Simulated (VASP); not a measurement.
# TaCuN2 (R-3m) in VASP: a series of runs

Runs on TaCuN2. Level: PBEsol. Tasks: single point, relaxation of cell and atoms.

Program: VASP 6.6.1. These are calculated values, not measurements. Logs are shortened: lines on timing, memory, paths and dates and some standing lists are left out, and cuts for length are marked.

### 1 The cell of the first run

Symmetry: R-3m, No. 166, trigonal system. The conventional cell has a = 3.215 Å, b = 3.215 Å, c = 17.066 Å, α = 90.00°, β = 90.00°, γ = 120.00°. Ta (site symmetry -3m) has 6 N at 2.12 Å within 2.8 Å. Cu (site symmetry -3m) has 2 N at 1.83 Å within 2.4 Å. N (site symmetry 3m) has 1 Cu at 1.83 Å and 3 Ta at 2.12 Å within 2.4 Å.

### 2 Single point, PBEsol

Input file INCAR:

```
PREC     = Accurate       # precision mode
ENCUT    = 820            # plane-wave cutoff, eV
EDIFF    = 1E-6           # SCF threshold, eV
ISMEAR   = 0              # smearing method
SIGMA    = 0.02           # smearing width, eV
LREAL    = F              # projectors in reciprocal space
LASPH    = T              # aspherical terms in the spheres
NELM     = 120            # most SCF steps
ALGO     = Normal         # electronic algorithm
ISIF     = 2              # what is computed and relaxed
LWAVE    = F              # write WAVECAR
LCHARG   = T              # write CHGCAR
GGA      = PS             # functional
LELF     = T              # ELF
LVHAR    = T            
NBANDS   = 75             # bands
GGA_COMPAT= F
```

Input file KPOINTS:

```
regular mesh
0
Gamma
  12 12 2
```

Input file POSCAR:

```
TaCuN2
1.0
    3.2151910390      0.0000000000      0.0000000000
   -1.6075955195      2.7844371178      0.0000000000
    0.0000000000      0.0000000000     17.0657093208
Ta Cu N
3 3 6
Direct
    0.6666666667      0.3333333333      0.8333333333
    0.3333333333      0.6666666667      0.1666666667
    0.0000000000      0.0000000000      0.5000000000
    0.0000000000      0.0000000000      0.0000000000
    0.6666666667      0.3333333333      0.3333333333
    0.3333333333      0.6666666667      0.6666666667
    0.3333333333      0.6666666667      0.7738067685
    0.0000000000      0.0000000000      0.8928598981
    0.0000000000      0.0000000000      0.1071401019
    0.6666666667      0.3333333333      0.2261932315
    0.6666666667      0.3333333333      0.4404734352
    0.3333333333      0.6666666667      0.5595265648
```

Potentials or basis: VASP PAW PBE potentials, release 64 (Ta_sv_GW, Cu_sv_GW, N).

Run with:

```
> cat potpaw_PBE.64/Ta_sv_GW/POTCAR potpaw_PBE.64/Cu_sv_GW/POTCAR potpaw_PBE.64/N/POTCAR > POTCAR
> mpirun -np 1 vasp_std > vasp.out
```

OUTCAR:

```text
PREC = Accurate
   ENCUT = 820
   EDIFF = 1E-6
   ISMEAR = 0
   LREAL = F
   LASPH = T
   NELM = 120
   ISIF = 2
   GGA = PS

 ion  position               nearest neighbor table
   1  0.667  0.333  0.833-   7 2.12   8 2.12   7 2.12   8 2.12   8 2.12   7 2.12
   2  0.333  0.667  0.167-  10 2.12   9 2.12  10 2.12   9 2.12   9 2.12  10 2.12
   3  0.000  0.000  0.500-  11 2.12  12 2.12  11 2.12  12 2.12  11 2.12  12 2.12
   4  0.000  0.000  0.000-   8 1.83   9 1.83
   5  0.667  0.333  0.333-  10 1.83  11 1.83
   6  0.333  0.667  0.667-   7 1.83  12 1.83
   7  0.333  0.667  0.774-   6 1.83   1 2.12   1 2.12   1 2.12
   8  0.000  0.000  0.893-   4 1.83   1 2.12   1 2.12   1 2.12
   9  0.000  0.000  0.107-   4 1.83   2 2.12   2 2.12   2 2.12
  10  0.667  0.333  0.226-   5 1.83   2 2.12   2 2.12   2 2.12
  11  0.667  0.333  0.440-   5 1.83   3 2.12   3 2.12   3 2.12
  12  0.333  0.667  0.560-   6 1.83   3 2.12   3 2.12   3 2.12

  LATTYP: Found a hexagonal cell.
 ALAT       =     3.2151910390
 C/A-ratio  =     5.3078368015

  Lattice vectors:

 A1 = (   3.2151910390,   0.0000000000,   0.0000000000)
 A2 = (  -1.6075955195,   2.7844371178,   0.0000000000)
 A3 = (   0.0000000000,   0.0000000000,  17.0657093208)

Analysis of symmetry for initial positions (statically):
=====================================================================
 Subroutine PRICEL returns following result:

  LATTYP: Found a trigonal (rhomboedric) cell.
 ALAT       =     5.9837817381
 COS(alpha) =     0.8556449165

  Lattice vectors:

 A1 = (   1.6075955198,  -0.9281457061,  -5.6885697747)
 A2 = (  -1.6075955201,  -0.9281457056,  -5.6885697713)
 A3 = (   0.0000000003,   1.8562914117,  -5.6885697747)

   3 primitive cells build up your supercell.

 Routine SETGRP: Setting up the symmetry group for a
 hexagonal supercell.

 Subroutine GETGRP returns: Found 12 space group operations
 (whereof 12 operations were pure point group operations)
 out of a pool of 24 trial point group operations.

The static configuration has the point symmetry D_3d.

Analysis of symmetry for dynamics (positions and initial velocities):
=====================================================================
 Subroutine PRICEL returns following result:

  LATTYP: Found a trigonal (rhomboedric) cell.
 ALAT       =     5.9837817381
 COS(alpha) =     0.8556449165

  Lattice vectors:

 A1 = (   1.6075955198,  -0.9281457061,  -5.6885697747)
 A2 = (  -1.6075955201,  -0.9281457056,  -5.6885697713)
 A3 = (   0.0000000003,   1.8562914117,  -5.6885697747)

   3 primitive cells build up your supercell.

 Routine SETGRP: Setting up the symmetry group for a
 hexagonal supercell.

 Subroutine GETGRP returns: Found 12 space group operations
 (whereof 12 operations were pure point group operations)
 out of a pool of 24 trial point group operations.

The dynamic configuration has the point symmetry D_3d.

 Subroutine INISYM returns: Found 12 space group operations
 (whereof 12 operations are pure point group operations),
 and found     3 'primitive' translations

----------------------------------------------------------------------------------------

                                     Primitive cell

  volume of cell :      50.9269

  direct lattice vectors                    reciprocal lattice vectors
     1.607595520 -0.928145706 -5.688569775     0.311023509 -0.179569507 -0.058597037
    -1.607595520 -0.928145706 -5.688569771    -0.311023509 -0.179569507 -0.058597037
     0.000000000  1.856291412 -5.688569775     0.000000000  0.359139014 -0.058597037

  length of vectors
     5.983781738  5.983781735  5.983781738     0.363887955  0.363887955  0.363887955

  position of ions in fractional coordinates (direct lattice)
     0.500000000  0.500000000  0.500000000
     0.000000000  0.000000000  0.000000000
     0.892859898  0.892859898  0.892859898
     0.107140102  0.107140102  0.107140102

  ion indices of the primitive-cell ions
   primitive index   ion index
                 1           1
                 2           4
                 3          11
                 4          10

----------------------------------------------------------------------------------------

 KPOINTS: regular mesh

Automatic generation of k-mesh.
 Grid dimensions read from file:
 generate k-points for:   12   12    2

 Generating k-lattice:

  Cartesian coordinates                     Fractional coordinates (reciprocal lattice)
     0.025918626  0.014964126  0.000000000     0.083333333 -0.000000000  0.000000000
     0.000000000  0.029928251  0.000000000     0.000000000  0.083333333  0.000000000
     0.000000000  0.000000000  0.029298518     0.000000000  0.000000000  0.500000000

  Length of vectors
     0.029928251  0.029928251  0.029298518

  Shift w.r.t. Gamma in fractional coordinates (k-lattice)
     0.000000000  0.000000000  0.000000000

 Subroutine IBZKPT returns following result:
 ===========================================

 Found     38 irreducible k-points:

 Following reciprocal coordinates:
            Coordinates               Weight
  0.000000  0.000000  0.000000      1.000000
  0.083333 -0.000000  0.000000      6.000000
  0.166667 -0.000000  0.000000      6.000000
  0.250000  0.000000  0.000000      6.000000
  0.333333 -0.000000  0.000000      6.000000
  0.416667 -0.000000  0.000000      6.000000
[... 16 lines left out ...]
  0.250000  0.000000  0.500000      6.000000
  0.333333 -0.000000  0.500000      6.000000
 [... further k-points ...]
   k-points           NKPTS =     38   k-points in BZ     NKDIM =     38   number of bands    NBANDS=     75
   number of dos      NEDOS =    301   number of ions     NIONS =     12
   total plane-waves  NPLWV = 144000
   dimension x,y,z NGX =    30 NGY =   30 NGZ =  160
   dimension x,y,z NGXF=    60 NGYF=   60 NGZF=  320
   ions per type =               3   3   6
   NGX,Y,Z   is equivalent  to a cutoff of  15.51, 15.51, 15.59 a.u.
   NGXF,Y,Z  is equivalent  to a cutoff of  31.02, 31.02, 31.17 a.u.
 SYSTEM =  unknown system
   PREC   = accura    normal or accurate (medium, high low for compatibility)
   ISTART =      0    job   : 0-new  1-cont  2-samecut
   ICHARG =      2    charge: 1-file 2-atom 10-const
   ISPIN  =      1    spin polarized calculation?
   LNONCOLLINEAR =      F non collinear calculations
   LSORBIT =      F    spin-orbit coupling
   LASPH  =      T    aspherical Exc in radial PAW
   ENCUT  =  820.0 eV  60.27 Ry    7.76 a.u.   7.51  7.51 39.85*2*pi/ulx,y,z
   NELM   =    120;   NELMIN=  2; NELMDL= -5     # of ELM steps
   EDIFF  = 0.1E-05   stopping-criterion for ELM
   LREAL  =      F    real-space projection
   EDIFFG = 0.1E-04   stopping-criterion for IOM
   NSW    =      0    number of steps for IOM
   IBRION =     -1    ionic relax: 0-MD 1-quasi-New 2-CG
   NFREE  =      0    steps in history (QN), initial steepest desc. (CG)
   ISIF   =      2    stress and relaxation
   ISYM   =      2    0-nonsym 1-usesym 2-fastsym
   POTIM  = 0.5000    time-step for ionic-motion
   TEBEG  =    0.0;   TEEND  =   0.0 temperature during run
   PSTRESS=    0.0 pullay stress
   NELECT =     126.0000    total number of electrons
   NUPDOWN=      -1.0000    fix difference up-down
   EMIN   =  10.00;   EMAX   =-10.00  energy-range for DOS
   EFERMI =   0.00;   METHOD = LEGACY
   ISMEAR =     0;   SIGMA  =   0.02  broadening in eV -4-tet -1-fermi 0-gaus
   EFERMI_NEDOS =   21; number of points for ismear=-14 and -15
   IALGO  =     38    algorithm
   IMIX   =      4    mixing-type and parameters
     AMIX     =   0.40;   BMIX     =  1.00
     AMIX_MAG =   1.60;   BMIX_MAG =  1.00
  volume/ion in A,a.u.               =      12.73        85.92
  Fermi-wavevector in a.u.,A,eV,Ry     =   1.535237  2.901178 32.068298  2.356953
  Thomas-Fermi vector in A             =   2.642054
   LORBIT       =      0    0 simple, 1 ext, 2 COOP (PROOUT), +10 PAW based schemes
   GGA     = PS    functional components
   LHFCALC =     F    Hartree Fock is set to
   AEXX    =    0.0000 exact exchange contribution
   IVDW    =     0    specifies the selected vdW correction
   LEPSILON=     F    determine dielectric tensor
   LRPA    =     F    only Hartree local field effects (RPA)
 non-spin polarized calculation
 Gauss-broadening in eV      SIGMA  =   0.02
  energy-cutoff  :      820.00
  volume of cell :      152.78
 maximum number of plane-waves:      8198
   NGX = 15   NGY = 15   NGZ = 79

 number of electron     126.0000013 magnetization

 Free energy of the ion-electron system (eV)
  ---------------------------------------------------
  ext. energy  EPLUGINS =         0.00000000
  ---------------------------------------------------
  free energy    TOTEN  =      -117.10157020 eV

  energy without entropy =     -117.10157020  energy(sigma->0) =     -117.10157020

 E-fermi :   6.7165     XC(G=0): -11.8994

 val. band max:        6.6301578535   @ k =   0.0000   0.0000   0.5000
 cond. band min:       7.1408257950   @ k =   0.5000   0.0000   0.5000
 fundamental gap:      0.5106679415
 Fermi energy:         6.7165348683

 k-point     1 :       0.0000    0.0000    0.0000
  band No.  band energies     occupation
      1    -105.0320      2.00000
      2    -105.0320      2.00000
      3    -105.0319      2.00000
      4     -62.8064      2.00000
      5     -62.8064      2.00000
      6     -62.8062      2.00000
[... 67 lines left out ...]
     74      10.8819      0.00000
     75      10.8819      0.00000

 k-point     2 :       0.0833   -0.0000    0.0000
  band No.  band energies     occupation
      1    -105.0319      2.00000
      2    -105.0319      2.00000
      3    -105.0319      2.00000
      4     -62.8063      2.00000
      5     -62.8063      2.00000
      6     -62.8062      2.00000
[... 1708 lines left out ...]
 k-point    24 :       0.3333   -0.0000    0.5000
  band No.  band energies     occupation
      1    -105.0318      2.00000
      2    -105.0318      2.00000
      3    -105.0317      2.00000
      4     -62.8061      2.00000
      5     -62.8060      2.00000
      6     -62.8059      2.00000
[... 67 lines left out ...]
     74      10.3473      0.00000
     75      10.7194      0.00000

 [... further k-points ...]

------------------------ aborting loop because EDIFF is reached ----------------------------------------

  FORCE on cell =-STRESS in cart. coord.  units (eV):
  Direction    XX          YY          ZZ          XY          YZ          ZX
  --------------------------------------------------------------------------------------
  -------------------------------------------------------------------------------------
  Total      -10.4664298    -10.4664298     -0.2653884     -0.0000000      0.0000000      0.0000000
  in kB     -109.7591176   -109.7591176     -2.7830691     -0.0000000      0.0000000      0.0000000
  external PRESSURE =     -74.1004348 kB  Pullay stress =       0.0000000 kB

 VOLUME and BASIS-vectors are now :
 -----------------------------------------------------------------------------
  energy-cutoff  :      820.00
  volume of cell :      152.78
      direct lattice vectors                 reciprocal lattice vectors
     3.215191039  0.000000000  0.000000000     0.311023509  0.179569507  0.000000000
    -1.607595520  2.784437118  0.000000000     0.000000000  0.359139014  0.000000000
     0.000000000  0.000000000 17.065709321     0.000000000  0.000000000  0.058597037

 POSITION                                       TOTAL-FORCE (eV/Angst)
 -----------------------------------------------------------------------------------
      1.60760      0.92815     14.22142         0.000000      0.000000     -0.000000
     -0.00000      1.85629      2.84428         0.000000     -0.000000     -0.000000
      0.00000      0.00000      8.53285        -0.000000     -0.000000     -0.000000
      0.00000      0.00000      0.00000         0.000000     -0.000000     -0.000000
      1.60760      0.92815      5.68857         0.000000     -0.000000     -0.000000
     -0.00000      1.85629     11.37714         0.000000     -0.000000     -0.000000
     -0.00000      1.85629     13.20556         0.000000      0.000000     -0.012898
      0.00000      0.00000     15.23729         0.000000      0.000000      0.012898
      0.00000      0.00000      1.82842        -0.000000     -0.000000     -0.012898
      1.60760      0.92815      3.86015        -0.000000     -0.000000      0.012898
      1.60760      0.92815      7.51699         0.000000      0.000000     -0.012898
     -0.00000      1.85629      9.54872        -0.000000      0.000000      0.012898
 -----------------------------------------------------------------------------------
    total drift:                                0.000000     -0.000000     -0.000000

  FREE ENERGIE OF THE ION-ELECTRON SYSTEM (eV)
  ---------------------------------------------------
  free  energy   TOTEN  =      -117.1015702002 eV

  energy  without entropy=     -117.1015702002  energy(sigma->0) =     -117.10157020
```

It took 46 min on 1 thread of Intel Xeon 6975P-C (Granite Rapids), shared host; peak memory 0.9 GiB.

What came out:

* Free energy: -117.1016 eV
* Pressure: -7.4 GPa
* Largest force: 0.013 eV/Å
* Band gap on the k mesh: 0.51 eV

Forces in eV/Å, atoms in the order of the input:
```
Ta   0.000  0.000  0.000
Ta   0.000  0.000  0.000
Ta   0.000  0.000  0.000
Cu   0.000  0.000  0.000
Cu   0.000  0.000  0.000
Cu   0.000  0.000  0.000
N    0.000  0.000 -0.013
N    0.000  0.000  0.013
N    0.000  0.000 -0.013
N    0.000  0.000  0.013
N    0.000  0.000 -0.013
N    0.000  0.000  0.013
```

Stress tensor (GPa, compression positive):
```
-10.98   0.00   0.00
  0.00 -10.98   0.00
  0.00   0.00  -0.28
```

Caveat: the stress differs along the axes, from -11 to -0 GPa; the PAW data sets were made with another functional, which shifts forces and pressure a little; spin-orbit coupling is left out, which moves the levels of the heavy elements. A k mesh can miss the band edges.

(Continued in part 2 of 3.)
